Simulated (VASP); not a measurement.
Here is a VASP 6.6.1 calculation.

The input INCAR:

```
SYSTEM = Sc8Cl7
PREC = Accurate
ENCUT = 520
EDIFF = 1E-6
ISMEAR = 1
SIGMA = 0.15
LREAL = Auto
LASPH = .TRUE.
NELM = 80
ALGO = Fast
ISIF = 2
LWAVE = .FALSE.
LCHARG = .FALSE.
GGA = PE
NBANDS = 82
```

Contents of KPOINTS:

```
regular mesh
0
G
  2 2 2
  0 0 0
```

POSCAR

```
Sc8Cl7
1.0
    7.0402742300     -0.0000005800     -0.0000001300
   -3.5201366200      6.0970566200     -0.0000000500
   -1.7600683100      1.0161763700      9.0241650100
Cl Sc
7 8
Direct
   -0.0049345837      0.2482437365     -0.0020844021
    0.3286400823      0.2078417381      0.8172472517
    0.1659890767      0.7441199273      0.1871966057
    0.3540558296      0.7694876201      0.8161305867
    0.6686001319      0.2912247330      0.1820852234
    0.6441616773      0.7289882903      0.1828437444
    0.8328478747      0.7543589553      0.8119252183
    0.1334346729      0.4301194801      0.6891916351
    0.3670209093      0.0637084238      0.3428040209
    0.1163371418      0.9166133964      0.6160527932
    0.3863139524      0.5930070596      0.3837381161
    0.6320026079      0.4341029630      0.6572028656
    0.8657581899      0.0699762192      0.3078319283
    0.6127759726      0.9058205276      0.6156089919
    0.8822779221      0.5822904254      0.3827650691
```

Potentials or basis: VASP PAW PBE potentials, release 64 (Cl, Sc_sv).

Command:

```sh
$ cat potpaw_PBE.64/Cl/POTCAR potpaw_PBE.64/Sc_sv/POTCAR > POTCAR
$ mpirun -np 1 vasp_std > vasp.out
```

Task: Predict the largest force.

Result: 0.058 eV/Å.

Task: What does it give for the band gap on the k mesh?

Result: None (metal or under the smearing width).

Forces in eV/Å, atoms in the order of the input:
```
Cl   0.007  0.006 -0.013
Cl  -0.012 -0.008  0.025
Cl   0.000 -0.017 -0.050
Cl  -0.008 -0.001  0.025
Cl   0.019  0.008 -0.031
Cl   0.010  0.002 -0.029
Cl   0.001  0.017  0.051
Sc  -0.001  0.000  0.000
Sc  -0.012  0.014  0.049
Sc   0.022  0.012  0.000
Sc   0.015 -0.012  0.017
Sc   0.005 -0.012 -0.056
Sc  -0.005 -0.009  0.024
Sc  -0.012  0.009 -0.017
Sc  -0.028 -0.009  0.004
```

Caveat: the k mesh is coarse (spacing up to 0.52 Å⁻¹), so the values aren't converged; an odd number of electrons without spin polarisation forces a metal; a magnetic or distorted state may lie lower.

Time and hardware: the PBE single point behind this (15 atoms in its input) took 13 min of wall time on one MPI rank of Intel Xeon Platinum 8488C (Sapphire Rapids). The host was shared with other jobs.
